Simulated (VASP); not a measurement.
# CdHClO (P6_3mc) in VASP: single point with LDA

Aim: the single point of CdHClO with LDA.

All numbers are computed with VASP 6.6.1; they aren't measurements. Logs are shortened: lines on timing, memory, paths and dates and some standing lists are left out, and cuts for length are marked.

## Step 1: The cell of the first run

Symmetry: P6_3mc, No. 186, hexagonal system. Conventional cell: a = 3.665 Å, b = 3.665 Å, c = 10.230 Å, α = 90.00°, β = 90.00°, γ = 120.00°. Cd (site symmetry 3m) has 3 O at 2.26 Å and 3 Cl at 2.69 Å and 3 H at 2.76 Å within 3.0 Å. Within 1.3 Å of H (site symmetry 3m) lie 1 O at 0.98 Å. Cl (site symmetry 3m) has 4 Cd at 2.69 to 3.46 Å and 3 H at 2.71 Å and 6 O at 3.23 to 3.41 Å within 3.5 Å. Within 1.3 Å of O (site symmetry 3m) lie 1 H at 0.98 Å.

## Step 2: Single point, LDA

INCAR

```
ALGO     = Normal         # electronic algorithm
EDIFF    = 1E-7           # SCF threshold, eV
ENCUT    = 520            # plane-wave cutoff, eV
GGA      = CA             # functional
ISIF     = 2              # what is computed and relaxed
ISMEAR   = 0              # smearing method
LASPH    = True           # aspherical terms in the spheres
LCHARG   = True           # write CHGCAR
LELF     = True           # ELF
LREAL    = False          # projectors in reciprocal space
LUSENCCL = False        
LVHAR    = True         
LWAVE    = False          # write WAVECAR
NBANDS   = 36             # bands
NELM     = 60             # most SCF steps
PREC     = Accurate       # precision mode
SIGMA    = 0.01           # smearing width, eV
```

KPOINTS

```
k-points
0
Gamma
  6 6 2
```

POSCAR

```
CdHClO
1.0
    3.6648000000      0.0000000000      0.0000000000
   -1.8324000000      3.1738098998      0.0000000000
    0.0000000000      0.0000000000     10.2305000000
Cd H Cl O
2 2 2 2
Direct
    0.3333333333      0.6666666667      0.0081401704
    0.6666666667      0.3333333333      0.5081401704
    0.0000000000      0.0000000000      0.1812524944
    0.0000000000      0.0000000000      0.6812524944
    0.3333333333      0.6666666667      0.3460004021
    0.6666666667      0.3333333333      0.8460004021
    0.0000000000      0.0000000000      0.0850169331
    0.0000000000      0.0000000000      0.5850169331
```

Potentials or basis: VASP PAW LDA potentials, release 64 (Cd, H, Cl, O).

Launch:

```console
$ cat potpaw_LDA.64/Cd/POTCAR potpaw_LDA.64/H/POTCAR potpaw_LDA.64/Cl/POTCAR potpaw_LDA.64/O/POTCAR > POTCAR
$ mpirun -np 1 vasp_std > vasp.out
```

OUTCAR:

```text
EDIFF = 1E-7
   ENCUT = 520
   GGA = CA
   ISIF = 2
   ISMEAR = 0
   LASPH = True
   LREAL = False
   NELM = 60
   PREC = Accurate

 ion  position               nearest neighbor table
   1  0.333  0.667  0.008-   7 2.26   7 2.26   7 2.26   6 2.69   6 2.69   6 2.69
   2  0.667  0.333  0.508-   8 2.26   8 2.26   8 2.26   5 2.69   5 2.69   5 2.69
   3  0.000  0.000  0.181-   7 0.98
   4  0.000  0.000  0.681-   8 0.98
   5  0.333  0.667  0.346-   2 2.69   2 2.69   2 2.69
   6  0.667  0.333  0.846-   1 2.69   1 2.69   1 2.69
   7  0.000  0.000  0.085-   3 0.98   1 2.26   1 2.26   1 2.26
   8  0.000  0.000  0.585-   4 0.98   2 2.26   2 2.26   2 2.26

  LATTYP: Found a hexagonal cell.
 ALAT       =     3.6648000000
 C/A-ratio  =     2.7915575202

  Lattice vectors:

 A1 = (   3.6648000000,   0.0000000000,   0.0000000000)
 A2 = (  -1.8324000000,   3.1738098998,   0.0000000000)
 A3 = (   0.0000000000,   0.0000000000,  10.2305000000)

Analysis of symmetry for initial positions (statically):
=====================================================================
 Subroutine PRICEL returns:
 Original cell was already a primitive cell.

 Routine SETGRP: Setting up the symmetry group for a
 hexagonal supercell.

 Subroutine GETGRP returns: Found 12 space group operations
 (whereof  6 operations were pure point group operations)
 out of a pool of 24 trial point group operations.

The static configuration has the point symmetry C_3v.
 The point group associated with its full space group is C_6v.

Analysis of symmetry for dynamics (positions and initial velocities):
=====================================================================
 Subroutine PRICEL returns:
 Original cell was already a primitive cell.

 Routine SETGRP: Setting up the symmetry group for a
 hexagonal supercell.

 Subroutine GETGRP returns: Found 12 space group operations
 (whereof  6 operations were pure point group operations)
 out of a pool of 24 trial point group operations.

The dynamic configuration has the point symmetry C_3v.
 The point group associated with its full space group is C_6v.

 Subroutine INISYM returns: Found 12 space group operations
 (whereof  6 operations are pure point group operations),
 and found     1 'primitive' translations

----------------------------------------------------------------------------------------

                                     Primitive cell

  volume of cell :     118.9948

  direct lattice vectors                    reciprocal lattice vectors
     3.664800000  0.000000000  0.000000000     0.272866186  0.157539366 -0.000000000
    -1.832400000  3.173809900  0.000000000     0.000000000  0.315078732  0.000000000
     0.000000000  0.000000000 10.230500000     0.000000000 -0.000000000  0.097746933

  length of vectors
     3.664800000  3.664800000 10.230500000     0.315078732  0.315078732  0.097746933

  position of ions in fractional coordinates (direct lattice)
     0.333333333  0.666666667  0.008140170
     0.666666667  0.333333333  0.508140170
     0.000000000  0.000000000  0.181252494
     0.000000000  0.000000000  0.681252494
     0.333333333  0.666666667  0.346000402
     0.666666667  0.333333333  0.846000402
     0.000000000  0.000000000  0.085016933
     0.000000000  0.000000000  0.585016933

  ion indices of the primitive-cell ions
   primitive index   ion index
                 1           1
                 2           2
                 3           3
                 4           4
                 5           5
                 6           6
                 7           7
                 8           8

----------------------------------------------------------------------------------------

 KPOINTS: k-points

Automatic generation of k-mesh.
 Grid dimensions read from file:
 generate k-points for:    6    6    2

 Generating k-lattice:

  Cartesian coordinates                     Fractional coordinates (reciprocal lattice)
     0.045477698  0.026256561 -0.000000000     0.166666667  0.000000000  0.000000000
     0.000000000  0.052513122  0.000000000     0.000000000  0.166666667  0.000000000
     0.000000000 -0.000000000  0.048873467     0.000000000  0.000000000  0.500000000

  Length of vectors
     0.052513122  0.052513122  0.048873467

  Shift w.r.t. Gamma in fractional coordinates (k-lattice)
     0.000000000  0.000000000  0.000000000

 Subroutine IBZKPT returns following result:
 ===========================================

 Found     14 irreducible k-points:

 Following reciprocal coordinates:
            Coordinates               Weight
  0.000000  0.000000  0.000000      1.000000
  0.166667  0.000000  0.000000      6.000000
  0.333333  0.000000  0.000000      6.000000
  0.500000  0.000000  0.000000      3.000000
  0.166667  0.166667  0.000000      6.000000
  0.333333  0.166667  0.000000     12.000000
  0.333333  0.333333  0.000000      2.000000
  0.000000  0.000000  0.500000      1.000000
  0.166667  0.000000  0.500000      6.000000
  0.333333  0.000000  0.500000      6.000000
  0.500000  0.000000  0.500000      3.000000
  0.166667  0.166667  0.500000      6.000000
  0.333333  0.166667  0.500000     12.000000
  0.333333  0.333333  0.500000      2.000000
   k-points           NKPTS =     14   k-points in BZ     NKDIM =     14   number of bands    NBANDS=     36
   number of dos      NEDOS =    301   number of ions     NIONS =      8
   total plane-waves  NPLWV =  62720
   dimension x,y,z NGX =    28 NGY =   28 NGZ =   80
   dimension x,y,z NGXF=    56 NGYF=   56 NGZF=  160
   ions per type =               2   2   2   2
   NGX,Y,Z   is equivalent  to a cutoff of  12.70, 12.70, 13.00 a.u.
   NGXF,Y,Z  is equivalent  to a cutoff of  25.40, 25.40, 26.00 a.u.
 SYSTEM =  unknown system
   PREC   = accura    normal or accurate (medium, high low for compatibility)
   ISTART =      0    job   : 0-new  1-cont  2-samecut
   ICHARG =      2    charge: 1-file 2-atom 10-const
   ISPIN  =      1    spin polarized calculation?
   LNONCOLLINEAR =      F non collinear calculations
   LSORBIT =      F    spin-orbit coupling
   LASPH  =      T    aspherical Exc in radial PAW
   ENCUT  =  520.0 eV  38.22 Ry    6.18 a.u.   6.81  6.81 19.02*2*pi/ulx,y,z
   NELM   =     60;   NELMIN=  2; NELMDL= -5     # of ELM steps
   EDIFF  = 0.1E-06   stopping-criterion for ELM
   LREAL  =      F    real-space projection
   EDIFFG = 0.1E-05   stopping-criterion for IOM
   NSW    =      0    number of steps for IOM
   IBRION =     -1    ionic relax: 0-MD 1-quasi-New 2-CG
   NFREE  =      0    steps in history (QN), initial steepest desc. (CG)
   ISIF   =      2    stress and relaxation
   ISYM   =      2    0-nonsym 1-usesym 2-fastsym
   POTIM  = 0.5000    time-step for ionic-motion
   TEBEG  =    0.0;   TEEND  =   0.0 temperature during run
   PSTRESS=    0.0 pullay stress
   NELECT =      52.0000    total number of electrons
   NUPDOWN=      -1.0000    fix difference up-down
   EMIN   =  10.00;   EMAX   =-10.00  energy-range for DOS
   EFERMI =   0.00;   METHOD = LEGACY
   ISMEAR =     0;   SIGMA  =   0.01  broadening in eV -4-tet -1-fermi 0-gaus
   EFERMI_NEDOS =   21; number of points for ismear=-14 and -15
   IALGO  =     38    algorithm
   IMIX   =      4    mixing-type and parameters
     AMIX     =   0.40;   BMIX     =  1.00
     AMIX_MAG =   1.60;   BMIX_MAG =  1.00
  volume/ion in A,a.u.               =      14.87       100.38
  Fermi-wavevector in a.u.,A,eV,Ry     =   1.242319  2.347643 20.998653  1.543357
  Thomas-Fermi vector in A             =   2.376679
   LORBIT       =      0    0 simple, 1 ext, 2 COOP (PROOUT), +10 PAW based schemes
   GGA     = CA    functional components
   LHFCALC =     F    Hartree Fock is set to
   AEXX    =    0.0000 exact exchange contribution
   IVDW    =     0    specifies the selected vdW correction
   LEPSILON=     F    determine dielectric tensor
   LRPA    =     F    only Hartree local field effects (RPA)
 non-spin polarized calculation
 Gauss-broadening in eV      SIGMA  =   0.01
  energy-cutoff  :      520.00
  volume of cell :      118.99
 maximum number of plane-waves:      3228
 NGX is ok and might be reduce to    28
   NGX = 13   NGY = 13   NGZ = 39

 number of electron      51.9999995 magnetization

 Free energy of the ion-electron system (eV)
  ---------------------------------------------------
  ext. energy  EPLUGINS =         0.00000000
  ---------------------------------------------------
  free energy    TOTEN  =       -34.75494319 eV

  energy without entropy =      -34.75494319  energy(sigma->0) =      -34.75494319

 E-fermi :   0.0979     XC(G=0): -10.0789

 val. band max:       -0.0199187717   @ k =   0.0000   0.0000   0.0000
 cond. band min:       2.3065090518   @ k =   0.0000   0.0000   0.0000
 fundamental gap:      2.3264278235
 Fermi energy:         0.0979343625

 k-point     1 :       0.0000    0.0000    0.0000
  band No.  band energies     occupation
      1     -17.6872      2.00000
      2     -17.6587      2.00000
      3     -13.5685      2.00000
      4     -13.4725      2.00000
      5      -7.0079      2.00000
      6      -6.7038      2.00000
[... 28 lines left out ...]
     35      10.6374      0.00000
     36      10.6374      0.00000

 k-point     2 :       0.1667    0.0000    0.0000
  band No.  band energies     occupation
      1     -17.6494      2.00000
      2     -17.6275      2.00000
      3     -13.4667      2.00000
      4     -13.4017      2.00000
      5      -6.8636      2.00000
      6      -6.6876      2.00000
[... 28 lines left out ...]
     35      10.8611      0.00000
     36      10.8996      0.00000
[... 427 lines left out ...]
     35      10.0858      0.00000
     36      10.0858      0.00000

 k-point    14 :       0.3333    0.3333    0.5000
  band No.  band energies     occupation
      1     -17.5234      2.00000
      2     -17.5234      2.00000
      3     -13.0827      2.00000
      4     -13.0827      2.00000
      5      -6.4830      2.00000
      6      -6.4830      2.00000
[... 28 lines left out ...]
     35      10.2763      0.00000
     36      10.2763      0.00000

------------------------ aborting loop because EDIFF is reached ----------------------------------------

  FORCE on cell =-STRESS in cart. coord.  units (eV):
  Direction    XX          YY          ZZ          XY          YZ          ZX
  --------------------------------------------------------------------------------------
  -------------------------------------------------------------------------------------
  Total       -1.7904076     -1.7904076     -1.1219062     -0.0000000      0.0000000      0.0000000
  in kB      -24.1065157    -24.1065157    -15.1056388     -0.0000000      0.0000000      0.0000000
  external PRESSURE =     -21.1062234 kB  Pullay stress =       0.0000000 kB

 VOLUME and BASIS-vectors are now :
 -----------------------------------------------------------------------------
  energy-cutoff  :      520.00
  volume of cell :      118.99
      direct lattice vectors                 reciprocal lattice vectors
     3.664800000  0.000000000  0.000000000     0.272866186  0.157539366 -0.000000000
    -1.832400000  3.173809900  0.000000000     0.000000000  0.315078732  0.000000000
     0.000000000  0.000000000 10.230500000     0.000000000 -0.000000000  0.097746933

 POSITION                                       TOTAL-FORCE (eV/Angst)
 -----------------------------------------------------------------------------------
     -0.00000      2.11587      0.08328         0.000000     -0.000000     -0.029937
      1.83240      1.05794      5.19853        -0.000000      0.000000     -0.029937
      0.00000      0.00000      1.85430        -0.000000      0.000000      0.171237
      0.00000      0.00000      6.96955        -0.000000      0.000000      0.171237
     -0.00000      2.11587      3.53976        -0.000000      0.000000     -0.060130
      1.83240      1.05794      8.65501         0.000000     -0.000000     -0.060130
      0.00000      0.00000      0.86977         0.000000     -0.000000     -0.081169
      0.00000      0.00000      5.98502        -0.000000      0.000000     -0.081169
 -----------------------------------------------------------------------------------
    total drift:                               -0.000000      0.000000      0.002039

  FREE ENERGIE OF THE ION-ELECTRON SYSTEM (eV)
  ---------------------------------------------------
  free  energy   TOTEN  =       -34.7549431940 eV

  energy  without entropy=      -34.7549431940  energy(sigma->0) =      -34.75494319
```

It took 44 s on 1 × NVIDIA H100 80GB with 1 thread of AMD EPYC 7R13 (Zen 3), shared host; peak memory 1.3 GiB.

Results:

```yaml
Free_energy: -34.7549 eV
Pressure: -2.1 GPa
Largest_force: 0.171 eV/Å
Band_gap_on_the_k_mesh: 2.33 eV, direct
```

Forces in eV/Å, atoms in the order of the input:
```
Cd   0.000  0.000 -0.030
Cd   0.000  0.000 -0.030
H    0.000  0.000  0.171
H    0.000  0.000  0.171
Cl   0.000  0.000 -0.060
Cl   0.000  0.000 -0.060
O    0.000  0.000 -0.081
O    0.000  0.000 -0.081
```

Stress tensor (GPa, compression positive):
```
-2.41  0.00  0.00
 0.00 -2.41  0.00
 0.00  0.00 -1.51
```
